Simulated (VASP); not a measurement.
# Band-edge properties of CaC2 (I4/mmm), part 7 of 11

Wanted: where the band edges of CaC2 lie, how heavy the carriers are and how strain moves the gap. The start is a computed cell from the Materials Project.

VASP 6.6.1, plane waves and PAW; the level of theory is named at each step.

So far, least gap on mesh and path (eV): step 3 (bands on a dense mesh, PBEsol) 1.14; step 5 (bands with spin-orbit coupling, PBEsol, spin-orbit coupling) 1.17; step 8 (bands on the mesh of the strain series, PBEsol) 1.14; step 10 (bands of the strained cell, strain hydrostatic -0.5 %, PBEsol) 1.09.

### Step 12. Bands of the strained cell, strain hydrostatic 0.5 %

Level of this step: PBEsol; plane waves and PAW (Ca_sv, C) (VASP).

File INCAR:

```
SYSTEM = CaC2
PREC = Accurate
ENCUT = 520
EDIFF = 1E-06
NELM = 100
ISMEAR = 0
SIGMA = 0.02
LREAL = .FALSE.
ALGO = Normal
GGA = PS
NBANDS = 22
LORBIT = 11
LWAVE = .FALSE.
LCHARG = .FALSE.
KPAR = 4
ISIF = 2
```

File POSCAR:

```
CaC2
1.0
   -1.9439704950      1.9439704950      3.2181215550
    1.9439704950     -1.9439704950      3.2181215550
    1.9439704950      1.9439704950     -3.2181215550
Ca C
1 2
Direct
    0.0000000000      0.0000000000      0.0000000000
    0.5982251345      0.5982251345      0.0000000000
    0.4017748655      0.4017748655      0.0000000000
```

File KPOINTS:

```
Automatic mesh
0
Gamma
10 10 10
0 0 0
```

File KPOINTS_OPT:

```
Line mode
16
Line-mode
Reciprocal
  0.00000000   0.00000000   0.00000000 GAMMA
  0.00000000   0.00000000   0.50000000 X

  0.00000000   0.00000000   0.50000000 X
 -0.18245025   0.18245025   0.50000000 Y

 -0.18245025   0.18245025   0.50000000 Y
 -0.34122512   0.34122512   0.34122512 S

 -0.34122512   0.34122512   0.34122512 S
  0.00000000   0.00000000   0.00000000 GAMMA

  0.00000000   0.00000000   0.00000000 GAMMA
  0.50000000   0.50000000  -0.50000000 Z

  0.50000000   0.50000000  -0.50000000 Z
  0.34122512   0.65877488  -0.34122512 S1

  0.34122512   0.65877488  -0.34122512 S1
  0.00000000   0.50000000   0.00000000 N

  0.00000000   0.50000000   0.00000000 N
  0.25000000   0.25000000   0.25000000 P

  0.25000000   0.25000000   0.25000000 P
  0.50000000   0.50000000  -0.18245025 Y1

  0.50000000   0.50000000  -0.18245025 Y1
  0.50000000   0.50000000  -0.50000000 Z

  0.00000000   0.00000000   0.50000000 X
  0.25000000   0.25000000   0.25000000 P
```

The projector-augmented-wave data sets are Ca_sv and C (PBE family, release 64).

Command:

```console
> mpirun -np 4 vasp_std
```

The program printed:

```text
[... set-up lines as in an earlier step ...]
 entering main loop
       N       E                     dE             d eps       ncg     rms          rms(c)
DAV:   1     0.114800673899E+03    0.11480E+03   -0.84162E+03  4488   0.773E+02
DAV:   2    -0.176584377863E+02   -0.13246E+03   -0.12464E+03  5248   0.216E+02
DAV:   3    -0.233715168232E+02   -0.57131E+01   -0.56568E+01  5556   0.431E+01
DAV:   4    -0.235725633851E+02   -0.20105E+00   -0.20088E+00  6336   0.688E+00
[...]
DAV:  11    -0.211496577921E+02   -0.11812E-03   -0.32538E-04  5040   0.979E-02    0.356E-02
DAV:  12    -0.211496273475E+02    0.30445E-04   -0.59082E-05  4992   0.406E-02    0.736E-03
DAV:  13    -0.211496278945E+02   -0.54705E-06   -0.43680E-06  5148   0.115E-02
   1 F= -.21149628E+02 E0= -.21149628E+02  d E =-.232611E-13
 Start KPOINTS_OPT (optional k-point list driver)
k-point batch [1-102\176]
       N       E                     dE             ncg
DAV:   1    -0.828488619414E+04   -0.55789E+05     4488
DAV:   2    -0.213903895288E+05   -0.13106E+05     5212
DAV:   3    -0.219217349463E+05   -0.53135E+03     5576
DAV:   4    -0.219402839990E+05   -0.18549E+02     6410
DAV:   5    -0.219403569387E+05   -0.72940E-01     5534
DAV:   6    -0.219403578473E+05   -0.90860E-03     6300
DAV:   7    -0.219403578603E+05   -0.12971E-04     4842
DAV:   8    -0.219403578607E+05   -0.47706E-06     3540
k-point batch [103-176\176]
       N       E                     dE             ncg
DAV:   1     0.996282918459E+04   -0.51805E+05     3256
DAV:   2     0.572063282584E+03   -0.93908E+04     3818
DAV:   3     0.188058207832E+03   -0.38401E+03     3994
DAV:   4     0.174565602213E+03   -0.13493E+02     4498
DAV:   5     0.174520143563E+03   -0.45459E-01     3932
DAV:   6     0.174519436276E+03   -0.70729E-03     4444
DAV:   7     0.174519427402E+03   -0.88734E-05     3440
DAV:   8     0.174519427129E+03   -0.27339E-06     2482
```

Wall time 62 s (4 MPI ranks of AMD EPYC 7R43, shared host); peak memory 1 GiB.

Parts of OUTCAR (step 12):

```text
  Total       -0.6707929     -0.6707929     -1.0906252      0.0000000      0.0000000      0.0000000
  in kB      -22.0931319    -22.0931319    -35.9206628      0.0000000      0.0000000      0.0000000
  external PRESSURE =     -26.7023088 kB  Pullay stress =       0.0000000 kB

 POSITION                                       TOTAL-FORCE (eV/Angst)
 -----------------------------------------------------------------------------------
      0.00000      0.00000      0.00000         0.000000      0.000000     -0.000000
      0.00000      0.00000      3.85032        -0.000000     -0.000000      0.000071
      0.00000      0.00000      2.58592        -0.000000     -0.000000     -0.000071
 -----------------------------------------------------------------------------------
    total drift:                               -0.000000     -0.000000     -0.000000

  FREE ENERGIE OF THE ION-ELECTRON SYSTEM (eV)
  ---------------------------------------------------
  free  energy   TOTEN  =       -21.1496278945 eV

  energy  without entropy=      -21.1496278945  energy(sigma->0) =      -21.14962789

[... 2 parts as in an earlier step ...]

[... 1 further part left out ...]
[key lines of the parts left out:]
E-fermi :   1.4215
```

The electronic bands at the labelled points (eV, zero at the valence-band top; v1 is the highest filled band, c1 the lowest empty one):

```tsv
point	v4	v3	v2	v1	c1	c2	c3	c4
Γ	-2.68	-2.28	-0.97	-0.97	3.13	3.13	4.28	5.08
0.47 of the way	-2.96	-2.74	-1.34	-1.27	2.09	5.02	5.72	5.84
X	-3.08	-2.73	-1.58	-1.05	1.19	5.71	6.40	7.15
0.47 of the way	-3.26	-2.68	-1.80	-0.90	1.59	5.76	6.56	6.90
Y	-3.71	-2.50	-2.14	-0.63	2.78	5.95	6.05	6.60
0.53 of the way	-4.03	-2.62	-1.95	-0.45	4.23	5.17	6.32	6.74
S	-4.12	-2.73	-1.80	-0.40	4.85	5.35	6.05	6.76
0.47 of the way	-3.09	-3.06	-1.59	-1.12	3.48	4.07	5.87	6.79
Γ	-2.68	-2.28	-0.97	-0.97	3.13	3.13	4.28	5.08
0.47 of the way	-4.17	-1.33	-1.33	-0.45	3.71	4.52	4.52	5.59
Z	-4.54	-1.60	-1.60	0.00	3.16	5.73	6.23	6.61
0.47 of the way	-4.45	-1.97	-1.67	-0.10	3.61	6.22	6.50	6.57
S1	-4.12	-2.73	-1.80	-0.40	4.85	5.35	6.05	6.76
0.47 of the way	-4.12	-2.69	-1.81	-0.62	4.85	5.65	5.72	6.44
N	-4.28	-2.36	-1.81	-0.83	4.75	5.79	6.01	6.23
0.47 of the way	-3.98	-2.29	-2.07	-0.61	3.87	4.06	6.57	7.09
P	-3.51	-2.32	-2.32	-0.40	3.21	3.21	6.65	7.14
0.47 of the way	-3.50	-2.56	-1.94	-0.67	2.22	4.78	6.63	6.93
Y1	-3.71	-2.50	-2.14	-0.63	2.78	5.95	6.05	6.60
0.47 of the way	-4.30	-2.07	-2.02	-0.23	4.26	5.30	6.23	6.35
Z	-4.54	-1.60	-1.60	0.00	3.16	5.73	6.23	6.61
jump to X	-3.08	-2.73	-1.58	-1.05	1.19	5.71	6.40	7.15
0.53 of the way	-3.34	-2.61	-1.90	-0.67	1.89	4.72	6.50	7.15
P	-3.51	-2.32	-2.32	-0.40	3.21	3.21	6.65	7.14
```

Of the projections kept (Ca, C), the largest for each band there; the rest of the weight can lie on other orbitals:

```tsv
point	v4	v3	v2	v1	c1	c2	c3	c4
Γ	C 0.88	C 0.99	C 0.98	C 0.98	Ca 0.57	Ca 0.57	Ca 1.00	Ca 0.86
X	C 0.96	C 0.89	C 0.94	C 0.88	Ca 0.56	Ca 0.67	Ca 0.95	Ca 1.00
Y	C 0.92	C 0.90	C 0.89	C 0.88	C 0.55	Ca 0.68	Ca 0.91	Ca 0.95
S	C 0.91	C 0.88	C 0.90	C 0.87	Ca 0.90	C 0.78	Ca 0.61	Ca 0.86
Γ	C 0.88	C 0.99	C 0.98	C 0.98	Ca 0.57	Ca 0.57	Ca 1.00	Ca 0.86
Z	C 0.90	C 0.96	C 0.96	C 0.88	Ca 1.00	Ca 0.75	Ca 1.00	Ca 0.75
```

Between step 8 and this run (strain hydrostatic 0.5 %) the value for the least gap on mesh and path moves from 1.14 eV to 1.19 eV.

### Step 13. Strained cell, atoms relaxed, strain along x -0.5 %

INCAR: that of step 12 with these lines changed.

```diff
@@ -10,3 +10,3 @@
 GGA = PS
-NBANDS = 22
+NBANDS = 15
 LORBIT = 11
@@ -15,2 +15,5 @@
 KPAR = 4
+IBRION = 2
+NSW = 30
 ISIF = 2
+EDIFFG = -0.003
```

File POSCAR:

```
CaC2
1.0
   -1.9246275050      1.9342990000      3.2021110000
    1.9246275050     -1.9342990000      3.2021110000
    1.9246275050      1.9342990000     -3.2021110000
Ca C
1 2
Direct
    0.0000000000      0.0000000000      0.0000000000
    0.5986632771      0.5986632771      0.0000000000
    0.4013367229      0.4013367229      0.0000000000
```

KPOINTS is that of step 12.

Command:

```console
> mpirun -np 4 vasp_std
```

The program printed:

```text
[... set-up lines as in an earlier step ...]
 entering main loop
       N       E                     dE             d eps       ncg     rms          rms(c)
DAV:   1     0.117329317609E+03    0.11733E+03   -0.89523E+03  5130   0.114E+03
DAV:   2    -0.172625479305E+02   -0.13459E+03   -0.12965E+03  6385   0.279E+02
DAV:   3    -0.232909626257E+02   -0.60284E+01   -0.60036E+01  6960   0.587E+01
DAV:   4    -0.235645050930E+02   -0.27354E+00   -0.27345E+00  8400   0.104E+01
[...]
DAV:  12    -0.211615703859E+02    0.56702E-04   -0.23665E-04  6488   0.107E-01    0.739E-03
DAV:  13    -0.211615723097E+02   -0.19239E-05   -0.18497E-05  7348   0.304E-02    0.469E-03
DAV:  14    -0.211615720688E+02    0.24098E-06   -0.50826E-07  4251   0.644E-03
   1 F= -.21161572E+02 E0= -.21161572E+02  d E =-.211616E+02
[...]
2 F= -.21161512E+02 E0= -.21161512E+02  d E =0.604979E-04
[...]
3 F= -.21161573E+02 E0= -.21161573E+02  d E =-.829807E-06
[...]
4 F= -.21161573E+02 E0= -.21161573E+02  d E =-.785756E-06
[...]
reached required accuracy - stopping structural energy minimisation
```

The job ended after 65 s (4 MPI ranks; peak memory 0.94 GiB; 4.2 min of CPU time).

From OUTCAR (step 13):

```text
  Total       -0.3333618     -0.4394675     -0.7003933     -0.0000000      0.0000000      0.0000000
  in kB      -11.2010771    -14.7662654    -23.5334676     -0.0000000      0.0000000      0.0000000
  external PRESSURE =     -16.5002700 kB  Pullay stress =       0.0000000 kB

 POSITION                                       TOTAL-FORCE (eV/Angst)
 -----------------------------------------------------------------------------------
      0.00000      0.00000      0.00000         0.000000      0.000000      0.000000
      0.00000      0.00000      3.83389         0.000000      0.000000     -0.000696
      0.00000      0.00000      2.57033        -0.000000     -0.000000      0.000696
 -----------------------------------------------------------------------------------
    total drift:                               -0.000000     -0.000000      0.000000

  FREE ENERGIE OF THE ION-ELECTRON SYSTEM (eV)
  ---------------------------------------------------
  free  energy   TOTEN  =       -21.1615728545 eV

  energy  without entropy=      -21.1615728545  energy(sigma->0) =      -21.16157285

[... 1 part as in an earlier step ...]

[... 3 further parts left out ...]
[key lines of the parts left out:]
E-fermi :   1.6621
```

The run keeps the 8 symmetry operations of its start, so it cannot find a distortion of lower symmetry.

Hardly anything moved in the relaxation; the energy changed by under 0.2 meV an atom.

### Step 14. Bands of the strained cell, strain along x -0.5 %

INCAR: that of step 13 with these lines changed.

```diff
@@ -10,3 +10,3 @@
 GGA = PS
-NBANDS = 15
+NBANDS = 22
 LORBIT = 11
@@ -15,5 +15,2 @@
 KPAR = 4
-IBRION = 2
-NSW = 30
 ISIF = 2
-EDIFFG = -0.003
```

File POSCAR:

```
CaC2
1.0
   -1.9246275050      1.9342990000      3.2021110000
    1.9246275050     -1.9342990000      3.2021110000
    1.9246275050      1.9342990000     -3.2021110000
Ca C
1 2
Direct
    0.0000000000      0.0000000000      0.0000000000
    0.5986506603      0.5986506603      0.0000000000
    0.4013493397      0.4013493397      0.0000000000
```

KPOINTS is that of step 13.

File KPOINTS_OPT:

```
Line mode
16
Line-mode
Reciprocal
  0.00000000   0.00000000   0.00000000 GAMMA
 -0.34031515   0.34031515   0.34031515 X

 -0.34031515   0.34031515   0.34031515 X
 -0.18154028   0.18154028   0.49909003 L

 -0.18154028   0.18154028   0.49909003 L
  0.00000000   0.00000000   0.50000000 T

  0.00000000   0.00000000   0.50000000 T
  0.25000000   0.25000000   0.25000000 W

  0.25000000   0.25000000   0.25000000 W
  0.00000000   0.50000000   0.00000000 R

  0.00000000   0.50000000   0.00000000 R
  0.34031515   0.65968485  -0.34031515 X1

  0.34031515   0.65968485  -0.34031515 X1
  0.50000000   0.50000000  -0.50000000 Z

  0.50000000   0.50000000  -0.50000000 Z
  0.00000000   0.00000000   0.00000000 GAMMA

  0.00000000   0.00000000   0.00000000 GAMMA
  0.34122512  -0.34122512   0.34122512 Y

  0.34122512  -0.34122512   0.34122512 Y
  0.50000000   0.00000000   0.00000000 S

  0.50000000   0.00000000   0.00000000 S
  0.25000000   0.25000000   0.25000000 W

  0.18154028  -0.18154028   0.50090997 L1
  0.34122512  -0.34122512   0.34122512 Y

  0.65877488   0.34122512  -0.34122512 Y1
  0.50000000   0.50000000  -0.50000000 Z
```

Command:

```console
> mpirun -np 4 vasp_std
```

The program printed:

```text
[... set-up lines as in an earlier step ...]
 entering main loop
       N       E                     dE             d eps       ncg     rms          rms(c)
DAV:   1     0.116267040183E+03    0.11627E+03   -0.84316E+03  7532   0.773E+02
DAV:   2    -0.176891494947E+02   -0.13396E+03   -0.12646E+03  8740   0.218E+02
DAV:   3    -0.233780178019E+02   -0.56889E+01   -0.56329E+01  9338   0.429E+01
DAV:   4    -0.235669427709E+02   -0.18892E+00   -0.18873E+00 10600   0.669E+00
[...]
DAV:  11    -0.211616056884E+02   -0.11435E-03   -0.32563E-04  8454   0.980E-02    0.365E-02
DAV:  12    -0.211615731455E+02    0.32543E-04   -0.62739E-05  8490   0.421E-02    0.750E-03
DAV:  13    -0.211615736916E+02   -0.54613E-06   -0.46068E-06  8586   0.118E-02
   1 F= -.21161574E+02 E0= -.21161574E+02  d E =-.215911E-11
 Start KPOINTS_OPT (optional k-point list driver)
k-point batch [1-171\208]
       N       E                     dE             ncg
DAV:   1    -0.132423837639E+05   -0.10263E+06     7524
DAV:   2    -0.355247796031E+05   -0.22282E+05     8744
DAV:   3    -0.364323556021E+05   -0.90758E+03     9410
DAV:   4    -0.364641637357E+05   -0.31808E+02    10482
DAV:   5    -0.364642928508E+05   -0.12912E+00     9390
DAV:   6    -0.364642945852E+05   -0.17343E-02    10378
DAV:   7    -0.364642946059E+05   -0.20754E-04     8166
DAV:   8    -0.364642946066E+05   -0.70514E-06     5828
k-point batch [172-208\208]
       N       E                     dE             ncg
DAV:   1     0.699628009028E+05   -0.26091E+05     1628
DAV:   2     0.652001805607E+05   -0.47626E+04     1910
DAV:   3     0.650107317979E+05   -0.18945E+03     2016
DAV:   4     0.650038071780E+05   -0.69246E+01     2348
DAV:   5     0.650037823349E+05   -0.24843E-01     2052
DAV:   6     0.650037820397E+05   -0.29515E-03     2300
DAV:   7     0.650037820365E+05   -0.31864E-05     1738
DAV:   8     0.650037820364E+05   -0.10421E-06     1308
```

Elapsed: 73 s, on 4 MPI ranks; peak memory 1.4 GiB; 4.8 min of CPU time.

OUTCAR, selected parts (step 14):

```text
  Total       -0.3234689     -0.4295844     -0.6994100      0.0000000      0.0000000      0.0000000
  in kB      -10.8686720    -14.4341898    -23.5004274      0.0000000      0.0000000      0.0000000
  external PRESSURE =     -16.2677630 kB  Pullay stress =       0.0000000 kB

 POSITION                                       TOTAL-FORCE (eV/Angst)
 -----------------------------------------------------------------------------------
      0.00000      0.00000      0.00000         0.000000      0.000000      0.000000
      0.00000      0.00000      3.83389         0.000000     -0.000000     -0.003444
      0.00000      0.00000      2.57033        -0.000000     -0.000000      0.003444
 -----------------------------------------------------------------------------------
    total drift:                                0.000000      0.000000      0.000000

  FREE ENERGIE OF THE ION-ELECTRON SYSTEM (eV)
  ---------------------------------------------------
  free  energy   TOTEN  =       -21.1615736916 eV

  energy  without entropy=      -21.1615736916  energy(sigma->0) =      -21.16157369

[... 1 part as in an earlier step ...]

[... 2 further parts left out ...]
[key lines of the parts left out:]
E-fermi :   1.5326
```

Within 0.02 Å the cell has space group I4/mmm; at a tight tolerance a small distortion makes it Immm.

The electronic bands at the labelled points (eV, zero at the valence-band top; v1 is the highest filled band, c1 the lowest empty one):

```tsv
point	v4	v3	v2	v1	c1	c2	c3	c4
Γ	-2.74	-2.27	-0.99	-0.97	3.07	3.12	4.28	5.15
0.47 of the way	-3.07	-2.90	-1.55	-1.21	3.33	3.81	5.64	6.63
X	-4.16	-2.78	-1.85	-0.42	4.91	5.35	6.07	6.82
0.53 of the way	-4.03	-2.65	-2.04	-0.48	4.01	5.32	6.28	6.80
L	-3.74	-2.54	-2.18	-0.65	2.74	5.96	6.12	6.70
0.47 of the way	-3.33	-2.71	-1.88	-0.89	1.64	5.79	6.68	6.91
T	-3.09	-2.77	-1.61	-1.08	1.12	5.71	6.49	7.25
0.47 of the way	-3.32	-2.68	-1.87	-0.75	1.68	4.91	6.57	7.25
W	-3.54	-2.36	-2.36	-0.40	3.18	3.18	6.75	7.22
0.47 of the way	-3.95	-2.32	-2.17	-0.58	3.70	3.84	6.76	7.09
R	-4.34	-2.40	-1.87	-0.85	4.74	5.77	6.07	6.33
0.47 of the way	-4.20	-2.69	-1.87	-0.67	4.81	5.71	5.84	6.42
X1	-4.16	-2.78	-1.85	-0.42	4.91	5.35	6.07	6.82
0.47 of the way	-4.47	-2.09	-1.73	-0.13	3.74	6.50	6.51	6.66
Z	-4.59	-1.64	-1.61	0.00	3.14	5.84	6.30	6.63
0.47 of the way	-4.34	-1.42	-1.39	-0.27	3.58	4.85	4.88	5.78
Γ	-2.74	-2.27	-0.99	-0.97	3.07	3.12	4.28	5.15
0.47 of the way	-3.07	-2.92	-1.52	-1.21	3.33	3.86	5.62	6.63
Y	-4.17	-2.79	-1.82	-0.42	4.87	5.39	6.09	6.81
0.47 of the way	-4.18	-2.74	-1.84	-0.64	4.87	5.69	5.74	6.50
S	-4.35	-2.40	-1.84	-0.86	4.75	5.80	6.08	6.27
0.47 of the way	-4.04	-2.32	-2.11	-0.63	3.85	4.05	6.63	7.19
W	-3.54	-2.36	-2.36	-0.40	3.18	3.18	6.75	7.22
jump to L1	-3.74	-2.54	-2.18	-0.65	2.74	5.96	6.12	6.70
0.47 of the way	-4.04	-2.65	-2.02	-0.48	4.03	5.30	6.28	6.78
Y	-4.17	-2.79	-1.82	-0.42	4.87	5.39	6.09	6.81
```

Of the projections kept (Ca, C), the largest for each band there; the rest of the weight can lie on other orbitals:

```tsv
point	v4	v3	v2	v1	c1	c2	c3	c4
Γ	C 0.88	C 0.99	C 0.98	C 0.98	Ca 0.56	Ca 0.56	Ca 1.00	Ca 0.86
X	C 0.90	C 0.88	C 0.89	C 0.87	Ca 0.90	C 0.80	Ca 0.58	Ca 0.87
L	C 0.92	C 0.89	C 0.89	C 0.87	C 0.56	Ca 0.67	Ca 0.90	Ca 0.95
T	C 0.96	C 0.89	C 0.94	C 0.88	Ca 0.56	Ca 0.66	Ca 0.95	Ca 1.00
W	C 0.93	C 0.89	C 0.89	C 0.94	C 0.51	C 0.52	Ca 0.94	Ca 0.99
R	C 0.89	C 0.87	C 0.87	C 0.93	C 0.97	C 0.98	Ca 0.92	Ca 0.92
```

For the least gap on mesh and path, step 8 gave 1.14 eV; this run, with strain along x -0.5 %, gives 1.12 eV.

### Step 15. Strained cell, atoms relaxed, strain along x 0.5 %

INCAR: that of step 14 with these lines changed.

```diff
@@ -10,3 +10,3 @@
 GGA = PS
-NBANDS = 22
+NBANDS = 15
 LORBIT = 11
@@ -15,2 +15,5 @@
 KPAR = 4
+IBRION = 2
+NSW = 30
 ISIF = 2
+EDIFFG = -0.003
```

File POSCAR:

```
CaC2
1.0
   -1.9439704950      1.9342990000      3.2021110000
    1.9439704950     -1.9342990000      3.2021110000
    1.9439704950      1.9342990000     -3.2021110000
Ca C
1 2
Direct
    0.0000000000      0.0000000000      0.0000000000
    0.5986632771      0.5986632771      0.0000000000
    0.4013367229      0.4013367229      0.0000000000
```

KPOINTS is that of step 14.

Command:

```console
> mpirun -np 4 vasp_std
```

The program printed:

```text
[... set-up lines as in an earlier step ...]
 entering main loop
       N       E                     dE             d eps       ncg     rms          rms(c)
DAV:   1     0.116861760790E+03    0.11686E+03   -0.89731E+03  5130   0.114E+03
DAV:   2    -0.173423393628E+02   -0.13420E+03   -0.12923E+03  6327   0.279E+02
DAV:   3    -0.233258162201E+02   -0.59835E+01   -0.59584E+01  7129   0.583E+01
DAV:   4    -0.235743108910E+02   -0.24849E+00   -0.24841E+00  8267   0.101E+01
[...]
DAV:  12    -0.211570113550E+02    0.59461E-04   -0.24766E-04  6446   0.108E-01    0.763E-03
DAV:  13    -0.211570133286E+02   -0.19736E-05   -0.19170E-05  7402   0.309E-02    0.468E-03
DAV:  14    -0.211570131020E+02    0.22659E-06   -0.53292E-07  4337   0.652E-03
   1 F= -.21157013E+02 E0= -.21157013E+02  d E =-.211570E+02
[...]
reached required accuracy - stopping structural energy minimisation
```

Wall time 48 s (4 MPI ranks); peak memory 0.93 GiB; 3 min of CPU time.

Parts of OUTCAR (step 15):

```text
  Total       -0.6143895     -0.5089074     -0.7501232      0.0000000      0.0000000      0.0000000
  in kB      -20.4382971    -16.9293274    -24.9536195      0.0000000      0.0000000      0.0000000
  external PRESSURE =     -20.7737480 kB  Pullay stress =       0.0000000 kB

 POSITION                                       TOTAL-FORCE (eV/Angst)
 -----------------------------------------------------------------------------------
      0.00000      0.00000      0.00000         0.000000     -0.000000      0.000000
      0.00000      0.00000      3.83397        -0.000000     -0.000000      0.000415
      0.00000      0.00000      2.57025         0.000000      0.000000     -0.000415
 -----------------------------------------------------------------------------------
    total drift:                                0.000000      0.000000     -0.000000

  FREE ENERGIE OF THE ION-ELECTRON SYSTEM (eV)
  ---------------------------------------------------
  free  energy   TOTEN  =       -21.1570131020 eV

  energy  without entropy=      -21.1570131020  energy(sigma->0) =      -21.15701310

[... 2 parts as in an earlier step ...]

[... 2 further parts left out ...]
[key lines of the parts left out:]
E-fermi :   1.5645
```

No atom moved by 0.005 Å in the relaxation.

(Continued in part 8 of 11.)

[Lines on the potential files, build, host, timing and source positions are cut from VASP's logs without a mark.]

[Logs are printed without paths, hosts, clocks, repeated set-up lines and the standing remarks that a program may print on its own settings, such as how far it seeks lower states.]

[Hosts, paths, dates, database ids (printed as entryN), source tags and the programs' standing remarks are cut or masked in the printed files.]

[In band tables of VASP the shares of atoms and orbitals are scaled to a sum of 1 inside the atoms' spheres.]

[Gaps and slopes under strain along one axis are those of the sampled path and mesh points; where strain splits equal valleys, another of them can be the edge.]
